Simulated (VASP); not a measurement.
# SrTl (Pmmm) in VASP: further runs

SrTl is run at these levels: PBEsol; tasks: single point.

Everything below comes from runs of VASP 6.6.1. Logs are shortened: lines on timing, memory, paths and dates and some standing lists are left out, and cuts for length are marked.

## Step 1: The cell of the first run

Symmetry: Pmmm, No. 47, orthorhombic system. The conventional cell has a = 4.012 Å, b = 4.032 Å, c = 4.052 Å, α = 90.00°, β = 90.00°, γ = 90.00°. Within 4.6 Å of Sr (site symmetry mmm) lie 8 Tl at 3.49 Å and 6 Sr at 4.01 to 4.05 Å. Within 4.6 Å of Tl (site symmetry mmm) lie 8 Sr at 3.49 Å and 6 Tl at 4.01 to 4.05 Å.

## Step 2: Single point, PBEsol (strain +0.0050 x Voigt [1, -1, 0, 0, 0, 0])

The input, INCAR:

```
ALGO     = Fast           # electronic algorithm
EDIFF    = 1E-7           # SCF threshold, eV
ENCUT    = 520            # plane-wave cutoff, eV
GGA      = PS             # functional
ISIF     = 2              # what is computed and relaxed
ISMEAR   = 0              # smearing method
LASPH    = True           # aspherical terms in the spheres
LCHARG   = False          # write CHGCAR
LREAL    = False          # projectors in reciprocal space
LWAVE    = False          # write WAVECAR
NBANDS   = 18             # bands
NELM     = 80             # most SCF steps
PREC     = Accurate       # precision mode
SIGMA    = 0.15           # smearing width, eV
```

The input, KPOINTS:

```
k-points
0
Gamma
  12 12 12
```

The input, POSCAR:

```
SrTl
1.0
    4.0521600000      0.0000000000      0.0000000000
    0.0000000000      4.0118400000      0.0000000000
    0.0000000000      0.0000000000      4.0320000000
Sr Tl
1 1
Direct
    0.0000000000      0.0000000000      0.0000000000
    0.5000000000      0.5000000000      0.5000000000
```

Potentials or basis: VASP PAW PBE potentials, release 64 (Sr_sv, Tl_d).

Started as:

```sh
$ cat potpaw_PBE.64/Sr_sv/POTCAR potpaw_PBE.64/Tl_d/POTCAR > POTCAR
$ mpirun -np 1 vasp_std > vasp.out
```

OUTCAR:

```text
EDIFF = 1E-7
   ENCUT = 520
   GGA = PS
   ISIF = 2
   ISMEAR = 0
   LASPH = True
   LREAL = False
   NELM = 80
   PREC = Accurate

 ion  position               nearest neighbor table
   1  0.000  0.000  0.000-   2 3.49   2 3.49   2 3.49   2 3.49   2 3.49   2 3.49   2 3.49   2 3.49

   2  0.500  0.500  0.500-   1 3.49   1 3.49   1 3.49   1 3.49   1 3.49   1 3.49   1 3.49   1 3.49

  LATTYP: Found a simple orthorhombic cell.
 ALAT       =     4.0118400000
 B/A-ratio  =     1.0050251256
 C/A-ratio  =     1.0100502513

  Lattice vectors:

 A1 = (   0.0000000000,   4.0118400000,   0.0000000000)
 A2 = (   0.0000000000,   0.0000000000,   4.0320000000)
 A3 = (   4.0521600000,   0.0000000000,   0.0000000000)

Analysis of symmetry for initial positions (statically):
=====================================================================
 Subroutine PRICEL returns:
 Original cell was already a primitive cell.

 Routine SETGRP: Setting up the symmetry group for a
 simple orthorhombic supercell.

 Subroutine GETGRP returns: Found  8 space group operations
 (whereof  8 operations were pure point group operations)
 out of a pool of  8 trial point group operations.

The static configuration has the point symmetry D_2h.

Analysis of symmetry for dynamics (positions and initial velocities):
=====================================================================
 Subroutine PRICEL returns:
 Original cell was already a primitive cell.

 Routine SETGRP: Setting up the symmetry group for a
 simple orthorhombic supercell.

 Subroutine GETGRP returns: Found  8 space group operations
 (whereof  8 operations were pure point group operations)
 out of a pool of  8 trial point group operations.

The dynamic configuration has the point symmetry D_2h.

 Subroutine INISYM returns: Found  8 space group operations
 (whereof  8 operations are pure point group operations),
 and found     1 'primitive' translations

----------------------------------------------------------------------------------------

                                     Primitive cell

  volume of cell :      65.5467

  direct lattice vectors                    reciprocal lattice vectors
     4.052160000  0.000000000  0.000000000     0.246781963  0.000000000  0.000000000
     0.000000000  4.011840000  0.000000000     0.000000000  0.249262184  0.000000000
     0.000000000  0.000000000  4.032000000     0.000000000  0.000000000  0.248015873

  length of vectors
     4.052160000  4.011840000  4.032000000     0.246781963  0.249262184  0.248015873

  position of ions in fractional coordinates (direct lattice)
     0.000000000  0.000000000  0.000000000
     0.500000000  0.500000000  0.500000000

  ion indices of the primitive-cell ions
   primitive index   ion index
                 1           1
                 2           2

----------------------------------------------------------------------------------------

 KPOINTS: k-points

Automatic generation of k-mesh.
 Grid dimensions read from file:
 generate k-points for:   12   12   12

 Generating k-lattice:

  Cartesian coordinates                     Fractional coordinates (reciprocal lattice)
     0.020565164  0.000000000  0.000000000     0.083333333  0.000000000  0.000000000
     0.000000000  0.020771849  0.000000000     0.000000000  0.083333333  0.000000000
     0.000000000  0.000000000  0.020667989     0.000000000  0.000000000  0.083333333

  Length of vectors
     0.020565164  0.020771849  0.020667989

  Shift w.r.t. Gamma in fractional coordinates (k-lattice)
     0.000000000  0.000000000  0.000000000

 Subroutine IBZKPT returns following result:
 ===========================================

 Found    343 irreducible k-points:

 Following reciprocal coordinates:
            Coordinates               Weight
  0.000000  0.000000  0.000000      1.000000
  0.083333  0.000000  0.000000      2.000000
  0.166667  0.000000  0.000000      2.000000
  0.250000  0.000000  0.000000      2.000000
  0.333333  0.000000  0.000000      2.000000
  0.416667  0.000000  0.000000      2.000000
[... 16 lines left out ...]
  0.083333  0.250000  0.000000      4.000000
  0.166667  0.250000  0.000000      4.000000
 [... further k-points ...]
   k-points           NKPTS =    343   k-points in BZ     NKDIM =    343   number of bands    NBANDS=     18
   number of dos      NEDOS =    301   number of ions     NIONS =      2
   total plane-waves  NPLWV =  27000
   dimension x,y,z NGX =    30 NGY =   30 NGZ =   30
   dimension x,y,z NGXF=    60 NGYF=   60 NGZF=   60
   ions per type =               1   1
   NGX,Y,Z   is equivalent  to a cutoff of  12.31, 12.43, 12.37 a.u.
   NGXF,Y,Z  is equivalent  to a cutoff of  24.62, 24.86, 24.74 a.u.
 SYSTEM =  unknown system
   PREC   = accura    normal or accurate (medium, high low for compatibility)
   ISTART =      0    job   : 0-new  1-cont  2-samecut
   ICHARG =      2    charge: 1-file 2-atom 10-const
   ISPIN  =      1    spin polarized calculation?
[... 24 lines left out ...]
     AMIX     =   0.40;   BMIX     =  1.00
     AMIX_MAG =   1.60;   BMIX_MAG =  1.00
  volume/ion in A,a.u.               =      32.77       221.17
  Fermi-wavevector in a.u.,A,eV,Ry     =   1.154695  2.182057 18.140921  1.333320
  Thomas-Fermi vector in A             =   2.291329
   LORBIT       =      0    0 simple, 1 ext, 2 COOP (PROOUT), +10 PAW based schemes
   GGA     = PS    functional components
   LHFCALC =     F    Hartree Fock is set to
   AEXX    =    0.0000 exact exchange contribution
   IVDW    =     0    specifies the selected vdW correction
   LEPSILON=     F    determine dielectric tensor
   LRPA    =     F    only Hartree local field effects (RPA)
 non-spin polarized calculation
 RMM-DIIS sequential band-by-band and
 Gauss-broadening in eV      SIGMA  =   0.15
  energy-cutoff  :      520.00
  volume of cell :       65.55
 maximum number of plane-waves:      1787
   NGX = 15   NGY = 15   NGZ = 15

 number of electron      23.0000007 magnetization

 Free energy of the ion-electron system (eV)
  ---------------------------------------------------
  ext. energy  EPLUGINS =         0.00000000
  ---------------------------------------------------
  free energy    TOTEN  =        -5.41563317 eV

  energy without entropy =       -5.39867562  energy(sigma->0) =       -5.40715439

 E-fermi :   4.3209     XC(G=0):  -9.4515

 val. band max:        4.3166898193   @ k =   0.3333   0.3333   0.3333
 cond. band min:       4.3303955053   @ k =   0.1667   0.0000   0.1667
 fundamental gap:      0.0137056859
 Fermi energy:         4.3209185315

 k-point     1 :       0.0000    0.0000    0.0000
  band No.  band energies     occupation
      1     -31.3985      2.00000
      2     -13.3723      2.00000
      3     -13.3690      2.00000
      4     -13.3657      2.00000
      5      -7.1088      2.00000
      6      -7.1036      2.00000
[... 10 lines left out ...]
     17       9.3850      0.00000
     18       9.4193      0.00000

 k-point     2 :       0.0833    0.0000    0.0000
  band No.  band energies     occupation
      1     -31.3978      2.00000
      2     -13.3879      2.00000
      3     -13.3682      2.00000
      4     -13.3649      2.00000
      5      -7.1074      2.00000
      6      -7.0935      2.00000
[... 10 lines left out ...]
     17       9.5534      0.00000
     18       9.5852      0.00000

 k-point     3 :       0.1667    0.0000    0.0000
  band No.  band energies     occupation
      1     -31.3959      2.00000
      2     -13.4301      2.00000
      3     -13.3659      2.00000
      4     -13.3626      2.00000
      5      -7.1043      2.00000
      6      -7.0654      2.00000
[... 10 lines left out ...]
     17      10.0177      0.00000
     18      10.2375      0.00000

 k-point     4 :       0.2500    0.0000    0.0000
  band No.  band energies     occupation
      1     -31.3932      2.00000
      2     -13.4868      2.00000
      3     -13.3628      2.00000
      4     -13.3595      2.00000
      5      -7.1000      2.00000
      6      -7.0270      2.00000
[... 375 lines left out ...]
      4     -13.3617      2.00000
      5      -7.0950      2.00000
      6      -7.0256      2.00000
[... 10 lines left out ...]
     17      10.5771      0.00000
     18      10.6132      0.00000

 k-point    23 :       0.0833    0.2500    0.0000
  band No.  band energies     occupation
      1     -31.3918      2.00000
      2     -13.4875      2.00000
      3     -13.3790      2.00000
      4     -13.3605      2.00000
      5      -7.0880      2.00000
      6      -7.0219      2.00000
[... 10 lines left out ...]
     17       9.8863      0.00000
     18      10.8096      0.00000

 k-point    24 :       0.1667    0.2500    0.0000
  band No.  band energies     occupation
      1     -31.3899      2.00000
      2     -13.4826      2.00000
      3     -13.4169      2.00000
      4     -13.3570      2.00000
      5      -7.0726      2.00000
      6      -7.0148      2.00000
[... 10 lines left out ...]
     17       9.2052      0.00000
     18      11.1525      0.00000

 [... further k-points ...]

------------------------ aborting loop because EDIFF is reached ----------------------------------------

  FORCE on cell =-STRESS in cart. coord.  units (eV):
  Direction    XX          YY          ZZ          XY          YZ          ZX
  --------------------------------------------------------------------------------------
  -------------------------------------------------------------------------------------
  Total       -0.1483654     -0.0874387     -0.1216137      0.0000000      0.0000000      0.0000000
  in kB       -3.6265414     -2.1372899     -2.9726399      0.0000000      0.0000000      0.0000000
  external PRESSURE =      -2.9121570 kB  Pullay stress =       0.0000000 kB

 VOLUME and BASIS-vectors are now :
 -----------------------------------------------------------------------------
  energy-cutoff  :      520.00
  volume of cell :       65.55
      direct lattice vectors                 reciprocal lattice vectors
     4.052160000  0.000000000  0.000000000     0.246781963  0.000000000  0.000000000
     0.000000000  4.011840000  0.000000000     0.000000000  0.249262184  0.000000000
     0.000000000  0.000000000  4.032000000     0.000000000  0.000000000  0.248015873

 POSITION                                       TOTAL-FORCE (eV/Angst)
 -----------------------------------------------------------------------------------
      0.00000      0.00000      0.00000         0.000000      0.000000      0.000000
      2.02608      2.00592      2.01600         0.000000      0.000000      0.000000
 -----------------------------------------------------------------------------------
    total drift:                                0.000000      0.000000      0.000000

  FREE ENERGIE OF THE ION-ELECTRON SYSTEM (eV)
  ---------------------------------------------------
  free  energy   TOTEN  =        -5.4156331683 eV

  energy  without entropy=       -5.3986756192  energy(sigma->0) =       -5.40715439
```

It took 8.7 min on 1 thread of Intel Xeon 8259CL, shared host; peak memory 0.51 GiB.

What came out:

```
Free energy            : -5.4156 eV
Pressure               : -0.3 GPa
Band gap on the k mesh : zero (an odd number of electrons rules out a gap without spin polarisation)
```

Stress tensor (GPa, compression positive):
```
-0.36  0.00  0.00
 0.00 -0.21  0.00
 0.00  0.00 -0.30
```

Caveat: the cell differs from its parent crystal (strain +0.0050 x Voigt [1, -1, 0, 0, 0, 0]); the PAW data sets were made with another functional, which shifts forces and pressure a little; spin-orbit coupling is left out, which moves the levels of the heavy elements.

## Step 3: Single point, PBEsol (strain +0.0125 x Voigt [1, -1, 0, 0, 0, 0])

The input, INCAR:

```
ALGO = Fast
EDIFF = 1E-7
ENCUT = 520
GGA = PS
ISIF = 2
ISMEAR = 0
LASPH = T
LCHARG = F
LREAL = F
LWAVE = F
NBANDS = 18
NELM = 100
PREC = Accurate
SIGMA = 0.15
```

KPOINTS is that of step 2.

The input, POSCAR:

```
SrTl
1.0
    4.0824000000      0.0000000000      0.0000000000
    0.0000000000      3.9816000000      0.0000000000
    0.0000000000      0.0000000000      4.0320000000
Sr Tl
1 1
Direct
    0.0000000000      0.0000000000      0.0000000000
    0.5000000000      0.5000000000      0.5000000000
```

Potentials or basis: VASP PAW PBE potentials, release 64 (Sr_sv, Tl_d).

Started as:

```sh
$ cat potpaw_PBE.64/Sr_sv/POTCAR potpaw_PBE.64/Tl_d/POTCAR > POTCAR
$ mpirun -np 1 vasp_std > vasp.out
```

Wall time 7 min (1 thread of Intel Xeon 8259CL, shared host); peak memory 0.51 GiB.

Results (log left out):

```yaml
Free_energy: -5.4149 eV
Pressure: -0.3 GPa
Band_gap_on_the_k_mesh: zero (an odd number of electrons rules out a gap without spin polarisation)
```

Stress tensor (GPa, compression positive):
```
-0.45  0.00  0.00
 0.00 -0.08  0.00
 0.00  0.00 -0.32
```

Levels at points of the mesh, in eV from the Fermi level:
```
           k point  band 9  band 10  band 11  band 12  band 13  band 14
(0.00, 0.00, 0.00)  -11.30    -7.91     1.21     1.23     2.69     2.88
(0.50, 0.00, 0.00)  -11.27    -6.45    -3.02     1.56     1.59     1.76
(0.00, 0.50, 0.00)  -11.26    -6.32    -2.98     1.46     1.63     1.63
(0.50, 0.50, 0.00)  -11.17    -5.98    -0.88    -0.78     0.94     3.67
(0.00, 0.00, 0.50)  -11.27    -6.39    -3.00     1.44     1.59     1.78
(0.50, 0.00, 0.50)  -11.18    -6.04    -0.89    -0.83     0.88     3.79
(0.00, 0.50, 0.50)  -11.17    -5.92    -0.83    -0.77     1.00     3.60
(0.50, 0.50, 0.50)  -11.17    -4.70    -1.47    -1.46    -1.45     4.34
```

Caveat: the cell differs from its parent crystal (strain +0.0125 x Voigt [1, -1, 0, 0, 0, 0]); the PAW data sets were made with another functional, which shifts forces and pressure a little; spin-orbit coupling is left out, which moves the levels of the heavy elements.

## Step 4: Single point, PBEsol (strain +0.0075 x Voigt [1, -1, 0, 0, 0, 0])

The input, INCAR:

```
  PREC = Accurate
  ENCUT = 520
  EDIFF = 1E-6
  ISMEAR = 0
  SIGMA = 0.15
  LREAL = False
  LASPH = True
  NELM = 80
  ALGO = Fast
  ISIF = 2
  LWAVE = False
  LCHARG = False
  GGA = PS
  NBANDS = 18
```

The input, KPOINTS:

```
Automatic mesh
0
Gamma
  12 12 12
```

The input, POSCAR:

```
SrTl
1.0
    4.0622400000      0.0000000000      0.0000000000
    0.0000000000      4.0017600000      0.0000000000
    0.0000000000      0.0000000000      4.0320000000
Sr Tl
1 1
Direct
    0.0000000000      0.0000000000      0.0000000000
    0.5000000000      0.5000000000      0.5000000000
```

Started as:

```sh
$ cat potpaw_PBE.64/Sr_sv/POTCAR potpaw_PBE.64/Tl_d/POTCAR > POTCAR
$ mpirun -np 1 vasp_std > vasp.out
```

Run time: 5.7 min. Hardware: 1 thread of Intel Xeon 8259CL, shared host; peak memory 0.51 GiB.

It converged, with:

```yaml
Free_energy: -5.4154 eV
Pressure: -0.3 GPa
Band_gap_on_the_k_mesh: zero (an odd number of electrons rules out a gap without spin polarisation)
```

Stress tensor (GPa, compression positive):
```
-0.40  0.00  0.00
 0.00 -0.18  0.00
 0.00  0.00 -0.31
```

Levels at points of the mesh, in eV from the Fermi level:
```tsv
k point	band 8	band 9	band 10	band 11	band 12	band 13	band 14	band 15
(0.00, 0.00, 0.00)	-11.31	-11.30	-7.91	1.21	1.23	2.76	2.88	3.00
(0.50, 0.00, 0.00)	-11.30	-11.27	-6.42	-3.02	1.57	1.60	1.70	5.11
(0.00, 0.50, 0.00)	-11.30	-11.26	-6.35	-2.99	1.52	1.61	1.62	5.04
(0.50, 0.50, 0.00)	-11.35	-11.18	-5.98	-0.86	-0.80	0.94	3.69	3.75
(0.00, 0.00, 0.50)	-11.30	-11.27	-6.39	-3.00	1.51	1.59	1.71	5.08
(0.50, 0.00, 0.50)	-11.35	-11.18	-6.02	-0.87	-0.83	0.90	3.76	3.79
(0.00, 0.50, 0.50)	-11.34	-11.17	-5.94	-0.83	-0.80	0.98	3.65	3.68
(0.50, 0.50, 0.50)	-11.18	-11.17	-4.70	-1.46	-1.46	-1.45	4.34	4.36
```

Caveat: the cell differs from its parent crystal (strain +0.0075 x Voigt [1, -1, 0, 0, 0, 0]); the PAW data sets were made with another functional, which shifts forces and pressure a little; spin-orbit coupling is left out, which moves the levels of the heavy elements.

## Step 5: Single point, PBEsol (strain +0.0025 x Voigt [1, -1, 0, 0, 0, 0])

The input, INCAR:

```
PREC     = Accurate       # precision mode
ENCUT    = 520            # plane-wave cutoff, eV
EDIFF    = 1E-7           # SCF threshold, eV
ISMEAR   = 0              # smearing method
SIGMA    = 0.15           # smearing width, eV
LREAL    = False          # projectors in reciprocal space
LASPH    = True           # aspherical terms in the spheres
NELM     = 80             # most SCF steps
ALGO     = Fast           # electronic algorithm
ISIF     = 2              # what is computed and relaxed
LWAVE    = False          # write WAVECAR
LCHARG   = False          # write CHGCAR
GGA      = PS             # functional
NBANDS   = 18             # bands
```

KPOINTS is that of step 4.

The input, POSCAR:

```
SrTl
1.0
    4.0420800000      0.0000000000      0.0000000000
    0.0000000000      4.0219200000      0.0000000000
    0.0000000000      0.0000000000      4.0320000000
Sr Tl
1 1
Direct
    0.0000000000      0.0000000000      0.0000000000
    0.5000000000      0.5000000000      0.5000000000
```

Started as:

```sh
$ cat potpaw_PBE.64/Sr_sv/POTCAR potpaw_PBE.64/Tl_d/POTCAR > POTCAR
$ mpirun -np 1 vasp_std > vasp.out
```

Run time: 7.2 min. Hardware: 1 thread of Intel Xeon 8259CL, shared host; peak memory 0.51 GiB.

The run converged. Its results:

```yaml
Free_energy: -5.4157 eV
Pressure: -0.3 GPa
Band_gap_on_the_k_mesh: zero (an odd number of electrons rules out a gap without spin polarisation)
```

Levels at points of the mesh, in eV from the Fermi level:
| k point | band 8 | band 9 | band 10 | band 11 | band 12 | band 13 | band 14 | band 15 | band 16 | band 17 |
| --- | --- | --- | --- | --- | --- | --- | --- | --- | --- | --- |
| (0.00, 0.00, 0.00) | -11.31 | -11.31 | -7.91 | 1.22 | 1.22 | 2.84 | 2.88 | 2.92 | 4.38 | 5.08 |
| (0.50, 0.00, 0.00) | -11.30 | -11.27 | -6.40 | -3.01 | 1.59 | 1.60 | 1.64 | 5.09 | 5.91 | 6.28 |
| (0.00, 0.50, 0.00) | -11.30 | -11.27 | -6.38 | -3.00 | 1.58 | 1.60 | 1.61 | 5.06 | 5.99 | 6.27 |
| (0.50, 0.50, 0.00) | -11.35 | -11.18 | -5.98 | -0.84 | -0.82 | 0.94 | 3.71 | 3.73 | 4.60 | 4.76 |
| (0.00, 0.00, 0.50) | -11.30 | -11.27 | -6.39 | -3.00 | 1.57 | 1.59 | 1.64 | 5.08 | 5.95 | 6.27 |
| (0.50, 0.00, 0.50) | -11.35 | -11.18 | -5.99 | -0.84 | -0.83 | 0.93 | 3.73 | 3.74 | 4.63 | 4.80 |
| (0.00, 0.50, 0.50) | -11.35 | -11.18 | -5.97 | -0.83 | -0.82 | 0.95 | 3.69 | 3.71 | 4.58 | 4.73 |
| (0.50, 0.50, 0.50) | -11.17 | -11.17 | -4.70 | -1.46 | -1.46 | -1.46 | 4.35 | 4.36 | 4.36 | 6.42 |

Caveat: the cell differs from its parent crystal (strain +0.0025 x Voigt [1, -1, 0, 0, 0, 0]); the PAW data sets were made with another functional, which shifts forces and pressure a little; spin-orbit coupling is left out, which moves the levels of the heavy elements.

## Step 6: Summary

| cell | further INCAR settings | gap on the mesh (eV) | pressure (GPa) |
| --- | --- | --- | --- |
| a = 4.052, b = 4.012, c = 4.032 Å, 2 atoms | ALGO = Fast; EDIFF = 1e-07; NBANDS = 18 | none | -0.3 |
| a = 4.082, b = 3.982, c = 4.032 Å, 2 atoms | ALGO = Fast; EDIFF = 1e-07; NBANDS = 18 | none | -0.3 |
| a = 4.062, b = 4.002, c = 4.032 Å, 2 atoms | ALGO = Fast; EDIFF = 1e-06; NBANDS = 18 | none | -0.3 |
| a = 4.042, b = 4.022, c = 4.032 Å, 2 atoms | ALGO = Fast; EDIFF = 1e-07; NBANDS = 18 | none | -0.3 |

Alike in all rows: task single point; level PBEsol; potentials or basis VASP PAW PBE potentials, release 64 (Sr_sv, Tl_d); no spin polarisation; k mesh 12 × 12 × 12; cutoff (eV) 520; smearing gaussian 0.15 eV.

Caveats: the PAW data sets were made with another functional, which shifts forces and pressure a little; spin-orbit coupling is left out, which moves the levels of the heavy elements.

Absolute energies hang on the potentials; compare differences alone.

The gap in the log of VASP goes by the Fermi energy; the results here count the filled bands.